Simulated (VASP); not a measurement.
# LiZn (Fd-3m) in VASP: a series of runs

The runs below take LiZn through single point, with r2SCAN.

All numbers are computed with VASP 6.6.1; they aren't measurements. Logs are shortened: lines on timing, memory, paths and dates and some standing lists are left out, and cuts for length are marked.

## (1) The cell of the first run

The structure is cubic, space group Fd-3m (No. 227). The conventional cell has a = 6.096 Å, b = 6.096 Å, c = 6.096 Å, α = 90.00°, β = 90.00°, γ = 90.00°. Within 3.5 Å of Li (site symmetry -43m) lie 4 Li at 2.64 Å and 10 Zn at 2.64 to 3.05 Å. Zn (site symmetry -43m) has 10 Li at 2.64 to 3.05 Å and 4 Zn at 2.64 Å within 3.5 Å.

## (2) Single point, r2SCAN

Input file POSCAR:

```
LiZn
1.0
    0.0000000000      3.0478770016      3.0478770016
    3.0478770016      0.0000000000      3.0478770016
    3.0478770016      3.0478770016      0.0000000000
Li Zn
2 2
Direct
    0.0000000000      0.0000000000      0.0000000000
    0.2500000000      0.2500000000      0.2500000000
    0.5000000000      0.5000000000      0.5000000000
    0.7500000000      0.7500000000      0.7500000000
```

Input file INCAR.step1:

```
SYSTEM = LiZn
PREC = Accurate ; ENCUT = 520
ISMEAR = -1 ; SIGMA = 0.1
LREAL = .FALSE. ; LASPH = .TRUE.
NELM = 60 ; NBANDS = 23
GGA = PE ; ALGO = Normal
EDIFF = 1E-4 ; LWAVE = .TRUE.
LCHARG = .FALSE.
```

Input file INCAR.step2:

```
SYSTEM = LiZn
PREC = Accurate ; ENCUT = 520
EDIFF = 1E-6 ; ISMEAR = -1
SIGMA = 0.1 ; LREAL = .FALSE.
LASPH = .TRUE. ; NELM = 60
ALGO = Normal ; ISIF = 2
LWAVE = .FALSE. ; LCHARG = .FALSE.
METAGGA = R2SCAN ; LMIXTAU = .TRUE.
NBANDS = 23 ; ISTART = 1
```

Input file KPOINTS:

```
regular mesh
0
G
  9 9 9
  0 0 0
```

Potentials or basis: VASP PAW PBE potentials, release 64 (Li_sv, Zn).

On the command line:

```
cat potpaw_PBE.64/Li_sv/POTCAR potpaw_PBE.64/Zn/POTCAR > POTCAR
cp INCAR.step1 INCAR
mpirun -np 1 vasp_std > vasp.out
cp INCAR.step2 INCAR
mpirun -np 1 vasp_std > vasp.out
```

OUTCAR:

```text
SYSTEM = LiZn
   PREC = Accurate
   ENCUT = 520
   EDIFF = 1E-6
   ISMEAR = -1
   LREAL = .FALSE.
   LASPH = .TRUE.
   NELM = 60
   ISIF = 2
   METAGGA = R2SCAN
   ISTART = 1

 ion  position               nearest neighbor table
   1  0.000  0.000  0.000-   4 2.64   4 2.64   4 2.64   4 2.64
   2  0.250  0.250  0.250-   3 2.64   3 2.64   3 2.64   3 2.64
   3  0.500  0.500  0.500-   2 2.64   2 2.64   2 2.64   2 2.64   4 2.64   4 2.64   4 2.64   4 2.64

   4  0.750  0.750  0.750-   3 2.64   3 2.64   3 2.64   1 2.64   3 2.64   1 2.64   1 2.64   1 2.64

  LATTYP: Found a face centered cubic cell.
 ALAT       =     6.0957540032

  Lattice vectors:

 A1 = (   0.0000000000,   3.0478770016,   3.0478770016)
 A2 = (   3.0478770016,   0.0000000000,   3.0478770016)
 A3 = (   3.0478770016,   3.0478770016,   0.0000000000)

Analysis of symmetry for initial positions (statically):
=====================================================================
 Subroutine PRICEL returns:
 Original cell was already a primitive cell.

 Routine SETGRP: Setting up the symmetry group for a
 face centered cubic supercell.

 Subroutine GETGRP returns: Found 48 space group operations
 (whereof 24 operations were pure point group operations)
 out of a pool of 48 trial point group operations.

The static configuration has the point symmetry T_d .
 The point group associated with its full space group is O_h .

Analysis of symmetry for dynamics (positions and initial velocities):
=====================================================================
 Subroutine PRICEL returns:
 Original cell was already a primitive cell.

 Routine SETGRP: Setting up the symmetry group for a
 face centered cubic supercell.

 Subroutine GETGRP returns: Found 48 space group operations
 (whereof 24 operations were pure point group operations)
 out of a pool of 48 trial point group operations.

The dynamic configuration has the point symmetry T_d .
 The point group associated with its full space group is O_h .

 Subroutine INISYM returns: Found 48 space group operations
 (whereof 24 operations are pure point group operations),
 and found     1 'primitive' translations

----------------------------------------------------------------------------------------

                                     Primitive cell

  volume of cell :      56.6268

  direct lattice vectors                    reciprocal lattice vectors
     0.000000000  3.047877002  3.047877002    -0.164048615  0.164048615  0.164048615
     3.047877002  0.000000000  3.047877002     0.164048615 -0.164048615  0.164048615
     3.047877002  3.047877002  0.000000000     0.164048615  0.164048615 -0.164048615

  length of vectors
     4.310348992  4.310348992  4.310348992     0.284140536  0.284140536  0.284140536

  position of ions in fractional coordinates (direct lattice)
     0.000000000  0.000000000  0.000000000
     0.250000000  0.250000000  0.250000000
     0.500000000  0.500000000  0.500000000
     0.750000000  0.750000000  0.750000000

  ion indices of the primitive-cell ions
   primitive index   ion index
                 1           1
                 2           2
                 3           3
                 4           4

----------------------------------------------------------------------------------------

 KPOINTS: regular mesh

Automatic generation of k-mesh.
 Grid dimensions read from file:
 generate k-points for:    9    9    9

 Generating k-lattice:

  Cartesian coordinates                     Fractional coordinates (reciprocal lattice)
    -0.018227624  0.018227624  0.018227624     0.111111111  0.000000000  0.000000000
     0.018227624 -0.018227624  0.018227624     0.000000000  0.111111111  0.000000000
     0.018227624  0.018227624 -0.018227624     0.000000000  0.000000000  0.111111111

  Length of vectors
     0.031571171  0.031571171  0.031571171

  Shift w.r.t. Gamma in fractional coordinates (k-lattice)
     0.000000000  0.000000000  0.000000000

 Subroutine IBZKPT returns following result:
 ===========================================

 Found     35 irreducible k-points:

 Following reciprocal coordinates:
            Coordinates               Weight
  0.000000  0.000000  0.000000      1.000000
  0.111111  0.000000  0.000000      8.000000
  0.222222  0.000000  0.000000      8.000000
  0.333333  0.000000  0.000000      8.000000
  0.444444  0.000000  0.000000      8.000000
  0.111111  0.111111  0.000000      6.000000
[... 16 lines left out ...]
 -0.333333  0.333333  0.000000     12.000000
  0.444444  0.444444  0.000000      6.000000
 [... further k-points ...]
   k-points           NKPTS =     35   k-points in BZ     NKDIM =     35   number of bands    NBANDS=     23
   number of dos      NEDOS =    301   number of ions     NIONS =      4
   total plane-waves  NPLWV =  32768
   dimension x,y,z NGX =    32 NGY =   32 NGZ =   32
   dimension x,y,z NGXF=    64 NGYF=   64 NGZF=   64
   ions per type =               2   2
   NGX,Y,Z   is equivalent  to a cutoff of  12.34, 12.34, 12.34 a.u.
   NGXF,Y,Z  is equivalent  to a cutoff of  24.68, 24.68, 24.68 a.u.
 SYSTEM =  LiZn
   PREC   = accura    normal or accurate (medium, high low for compatibility)
   ISTART =      1    job   : 0-new  1-cont  2-samecut
   ICHARG =      0    charge: 1-file 2-atom 10-const
   ISPIN  =      1    spin polarized calculation?
   LNONCOLLINEAR =      F non collinear calculations
   LSORBIT =      F    spin-orbit coupling
   LASPH  =      T    aspherical Exc in radial PAW
   ENCUT  =  520.0 eV  38.22 Ry    6.18 a.u.   8.01  8.01  8.01*2*pi/ulx,y,z
   NELM   =     60;   NELMIN=  2; NELMDL=  0     # of ELM steps
   EDIFF  = 0.1E-05   stopping-criterion for ELM
   LREAL  =      F    real-space projection
   EDIFFG = 0.1E-04   stopping-criterion for IOM
   NSW    =      0    number of steps for IOM
   IBRION =     -1    ionic relax: 0-MD 1-quasi-New 2-CG
   NFREE  =      0    steps in history (QN), initial steepest desc. (CG)
   ISIF   =      2    stress and relaxation
   ISYM   =      2    0-nonsym 1-usesym 2-fastsym
   POTIM  = 0.5000    time-step for ionic-motion
   TEBEG  =    0.0;   TEEND  =   0.0 temperature during run
   PSTRESS=    0.0 pullay stress
   NELECT =      30.0000    total number of electrons
   NUPDOWN=      -1.0000    fix difference up-down
   EMIN   =  10.00;   EMAX   =-10.00  energy-range for DOS
   EFERMI =   0.00;   METHOD = LEGACY
   ISMEAR =    -1;   SIGMA  =   0.10  broadening in eV -4-tet -1-fermi 0-gaus
   EFERMI_NEDOS =   21; number of points for ismear=-14 and -15
   IALGO  =     38    algorithm
   IMIX   =      4    mixing-type and parameters
     AMIX     =   0.40;   BMIX     =  1.00
     AMIX_MAG =   1.60;   BMIX_MAG =  1.00
  volume/ion in A,a.u.               =      14.16        95.53
  Fermi-wavevector in a.u.,A,eV,Ry     =   1.324670  2.503264 23.874844  1.754752
  Thomas-Fermi vector in A             =   2.454188
   LORBIT       =      0    0 simple, 1 ext, 2 COOP (PROOUT), +10 PAW based schemes
   METAGGA = R2SCAN    functional components
   LHFCALC =     F    Hartree Fock is set to
   AEXX    =    0.0000 exact exchange contribution
   IVDW    =     0    specifies the selected vdW correction
   LEPSILON=     F    determine dielectric tensor
   LRPA    =     F    only Hartree local field effects (RPA)
 non-spin polarized calculation
  energy-cutoff  :      520.00
  volume of cell :       56.63
 maximum number of plane-waves:      1544
   NGX = 17   NGY = 17   NGZ = 17

 number of electron      30.0000018 magnetization

 Free energy of the ion-electron system (eV)
  ---------------------------------------------------
  ext. energy  EPLUGINS =         0.00000000
  ---------------------------------------------------
  free energy    TOTEN  =       -23.48636274 eV

  energy without entropy =      -23.45403787  energy(sigma->0) =      -23.47020030

 E-fermi :   2.1602     XC(G=0): -10.8082

 val. band max:        2.1254544806   @ k =   0.3333   0.2222   0.1111
 cond. band min:       2.1676917707   @ k =   0.4444   0.2222   0.0000
 fundamental gap:      0.0422372900
 Fermi energy:         2.1601826510

 k-point     1 :       0.0000    0.0000    0.0000
  band No.  band energies     occupation
      1     -45.3632      2.00000
      2     -45.3038      2.00000
      3      -6.0568      2.00000
      4      -5.4452      2.00000
      5      -5.4452      2.00000
      6      -5.4451      2.00000
[... 15 lines left out ...]
     22       9.1311      0.00000
     23       9.1317      0.00000

 k-point     2 :       0.1111    0.0000    0.0000
  band No.  band energies     occupation
      1     -45.3619      2.00000
      2     -45.3052      2.00000
      3      -5.9411      2.00000
      4      -5.4835      2.00000
      5      -5.4835      2.00000
      6      -5.4394      2.00000
[... 15 lines left out ...]
     22       8.9813      0.00000
     23       9.7211      0.00000

 k-point     3 :       0.2222    0.0000    0.0000
  band No.  band energies     occupation
      1     -45.3582      2.00000
      2     -45.3089      2.00000
      3      -5.6571      2.00000
      4      -5.5017      2.00000
      5      -5.5017      2.00000
      6      -5.4228      2.00000
[... 15 lines left out ...]
     22       9.6645      0.00000
     23      11.4595      0.00000

 k-point     4 :       0.3333    0.0000    0.0000
  band No.  band energies     occupation
      1     -45.3530      2.00000
      2     -45.3139      2.00000
      3      -5.4927      2.00000
      4      -5.4927      2.00000
      5      -5.4628      2.00000
      6      -5.3934      2.00000
[... 15 lines left out ...]
     22      10.4924      0.00000
     23      12.9212      0.00000

 k-point     5 :       0.4444    0.0000    0.0000
  band No.  band energies     occupation
      1     -45.3488      2.00000
      2     -45.3180      2.00000
      3      -5.4659      2.00000
      4      -5.4658      2.00000
      5      -5.4247      2.00000
      6      -5.3871      2.00000
[... 15 lines left out ...]
     22      12.4911      0.00000
     23      14.2288      0.00000

 k-point     6 :       0.1111    0.1111    0.0000
  band No.  band energies     occupation
      1     -45.3614      2.00000
      2     -45.3057      2.00000
      3      -5.9009      2.00000
      4      -5.5153      2.00000
      5      -5.4434      2.00000
      6      -5.4434      2.00000
[... 15 lines left out ...]
     22       9.4316      0.00000
     23       9.4321      0.00000

 k-point     7 :       0.2222    0.1111    0.0000
  band No.  band energies     occupation
      1     -45.3584      2.00000
      2     -45.3087      2.00000
      3      -5.6661      2.00000
      4      -5.5389      2.00000
      5      -5.4564      2.00000
      6      -5.4350      2.00000
[... 353 lines left out ...]
     22      13.7747      0.00000
     23      13.7749      0.00000

 k-point    21 :       0.4444    0.3333    0.0000
  band No.  band energies     occupation
      1     -45.3432      2.00000
      2     -45.3235      2.00000
      3      -5.5528      2.00000
      4      -5.4551      2.00000
      5      -5.4525      2.00000
      6      -5.3627      2.00000
[... 15 lines left out ...]
     22      14.7810      0.00000
     23      15.0237      0.00000

 k-point    22 :      -0.4444    0.3333    0.0000
  band No.  band energies     occupation
      1     -45.3390      2.00000
      2     -45.3277      2.00000
      3      -5.5507      2.00000
      4      -5.4704      2.00000
      5      -5.4567      2.00000
      6      -5.3303      2.00000
[... 15 lines left out ...]
     22      13.2811      0.00000
     23      14.0776      0.00000

 k-point    23 :      -0.3333    0.3333    0.0000
  band No.  band energies     occupation
      1     -45.3407      2.00000
      2     -45.3259      2.00000
      3      -5.5475      2.00000
      4      -5.4967      2.00000
      5      -5.4341      2.00000
      6      -5.3002      2.00000
[... 15 lines left out ...]
     22      12.2665      0.00000
     23      13.0801      0.00000

 k-point    24 :       0.4444    0.4444    0.0000
  band No.  band energies     occupation
      1     -45.3385      2.00000
      2     -45.3282      2.00000
      3      -5.5211      2.00000
      4      -5.4506      2.00000
      5      -5.4506      2.00000
      6      -5.4376      2.00000
[... 15 lines left out ...]
     22      14.6737      0.00000
     23      15.1639      0.00000

 [... further k-points ...]

------------------------ aborting loop because EDIFF is reached ----------------------------------------

  FORCE on cell =-STRESS in cart. coord.  units (eV):
  Direction    XX          YY          ZZ          XY          YZ          ZX
  --------------------------------------------------------------------------------------
  -------------------------------------------------------------------------------------
  Total       -0.0935919     -0.0935919     -0.0935919      0.0000000     -0.0000000      0.0000000
  in kB       -2.6480525     -2.6480525     -2.6480525      0.0000000     -0.0000000      0.0000000
  external PRESSURE =      -2.6480525 kB  Pullay stress =       0.0000000 kB

 VOLUME and BASIS-vectors are now :
 -----------------------------------------------------------------------------
  energy-cutoff  :      520.00
  volume of cell :       56.63
      direct lattice vectors                 reciprocal lattice vectors
     0.000000000  3.047877002  3.047877002    -0.164048615  0.164048615  0.164048615
     3.047877002  0.000000000  3.047877002     0.164048615 -0.164048615  0.164048615
     3.047877002  3.047877002  0.000000000     0.164048615  0.164048615 -0.164048615

 POSITION                                       TOTAL-FORCE (eV/Angst)
 -----------------------------------------------------------------------------------
      0.00000      0.00000      0.00000         0.000000      0.000000      0.000000
      1.52394      1.52394      1.52394         0.000000     -0.000000     -0.000000
      3.04788      3.04788      3.04788         0.000000      0.000000      0.000000
      4.57182      4.57182      4.57182        -0.000000     -0.000000     -0.000000
 -----------------------------------------------------------------------------------
    total drift:                                0.000000     -0.000000      0.000000

  FREE ENERGIE OF THE ION-ELECTRON SYSTEM (eV)
  ---------------------------------------------------
  free  energy   TOTEN  =       -23.4863627373 eV

  energy  without entropy=      -23.4540378696  energy(sigma->0) =      -23.47020030
```

It took 93 s on 1 thread of Intel Xeon Platinum 8124M at 3.00GHz (Skylake/Cascade Lake), shared host; peak memory 0.2 GiB.

Results:

- Free energy: -23.4864 eV
- Band gap on the k mesh: zero (bands 15 and 16 overlap by 4.93 eV)

Caveat: the cutoff is under 1.25 times the usual one of these potentials, so pressure, stress and relaxed cells hold a basis-set (Pulay) error; the PAW data sets were made with another functional, which shifts forces and pressure a little.

## (3) Single point, r2SCAN

This run uses another cell than the first one, of 13.31 Å³/atom.

Input file POSCAR:

```
LiZn
1.0
    0.0000000000      2.9856579700      2.9856579700
    2.9856579700      0.0000000000      2.9856579700
    2.9856579700      2.9856579700      0.0000000000
Li Zn
2 2
Direct
    0.0000000000      0.0000000000      0.0000000000
    0.2500000000      0.2500000000      0.2500000000
    0.5000000000      0.5000000000      0.5000000000
    0.7500000000      0.7500000000      0.7500000000
```

Input file INCAR.step1:

```
SYSTEM = LiZn
PREC = Accurate ; ENCUT = 520
ISMEAR = -1 ; SIGMA = 0.1
LREAL = .False. ; LASPH = .True.
NELM = 60 ; NBANDS = 23
GGA = PE ; ALGO = Normal
EDIFF = 1E-4 ; LWAVE = .True.
LCHARG = .False.
```

Input file INCAR.step2:

```
SYSTEM = LiZn
PREC = Accurate ; ENCUT = 520
EDIFF = 1E-7 ; ISMEAR = -1
SIGMA = 0.1 ; LREAL = .False.
LASPH = .True. ; NELM = 60
ALGO = Normal ; ISIF = 2
LWAVE = .False. ; LCHARG = .False.
METAGGA = R2SCAN ; LMIXTAU = .True.
NBANDS = 23 ; ISTART = 1
```

Input file KPOINTS:

```
regular mesh
0
Gamma
  10 10 10
  0 0 0
```

Potentials or basis: VASP PAW PBE potentials, release 64 (Li_sv, Zn).

On the command line:

```
cat potpaw_PBE.64/Li_sv/POTCAR potpaw_PBE.64/Zn/POTCAR > POTCAR
cp INCAR.step1 INCAR
mpirun -np 1 vasp_std > vasp.out
cp INCAR.step2 INCAR
mpirun -np 1 vasp_std > vasp.out
```

It took 2.6 min on 1 thread of Intel Xeon Platinum 8124M at 3.00GHz (Skylake/Cascade Lake), shared host; peak memory 0.21 GiB.

The run converged. Its results:

| Quantity | Value |
| --- | --- |
| Free energy | -23.4403 eV |
| Band gap on the k mesh | zero (bands 15 and 16 overlap by 5.52 eV) |

Levels at points of the mesh, in eV from the Fermi level:
| k point | band 11 | band 12 | band 13 | band 14 | band 15 | band 16 | band 17 | band 18 | band 19 | band 20 |
| --- | --- | --- | --- | --- | --- | --- | --- | --- | --- | --- |
| (0.00, 0.00, 0.00) | -7.18 | -6.92 | -6.92 | 3.94 | 3.94 | 3.94 | 4.08 | 4.08 | 4.08 | 6.74 |
| (0.50, 0.00, 0.00) | -6.95 | -6.95 | -5.78 | -4.07 | 1.99 | 1.99 | 3.67 | 3.67 | 4.66 | 8.52 |
| (0.50, 0.50, 0.00) | -6.91 | -6.91 | -4.36 | -4.36 | -1.10 | -1.10 | 3.45 | 3.45 | 11.95 | 11.95 |

Caveat: the cutoff is under 1.25 times the usual one of these potentials, so pressure, stress and relaxed cells hold a basis-set (Pulay) error; the PAW data sets were made with another functional, which shifts forces and pressure a little.
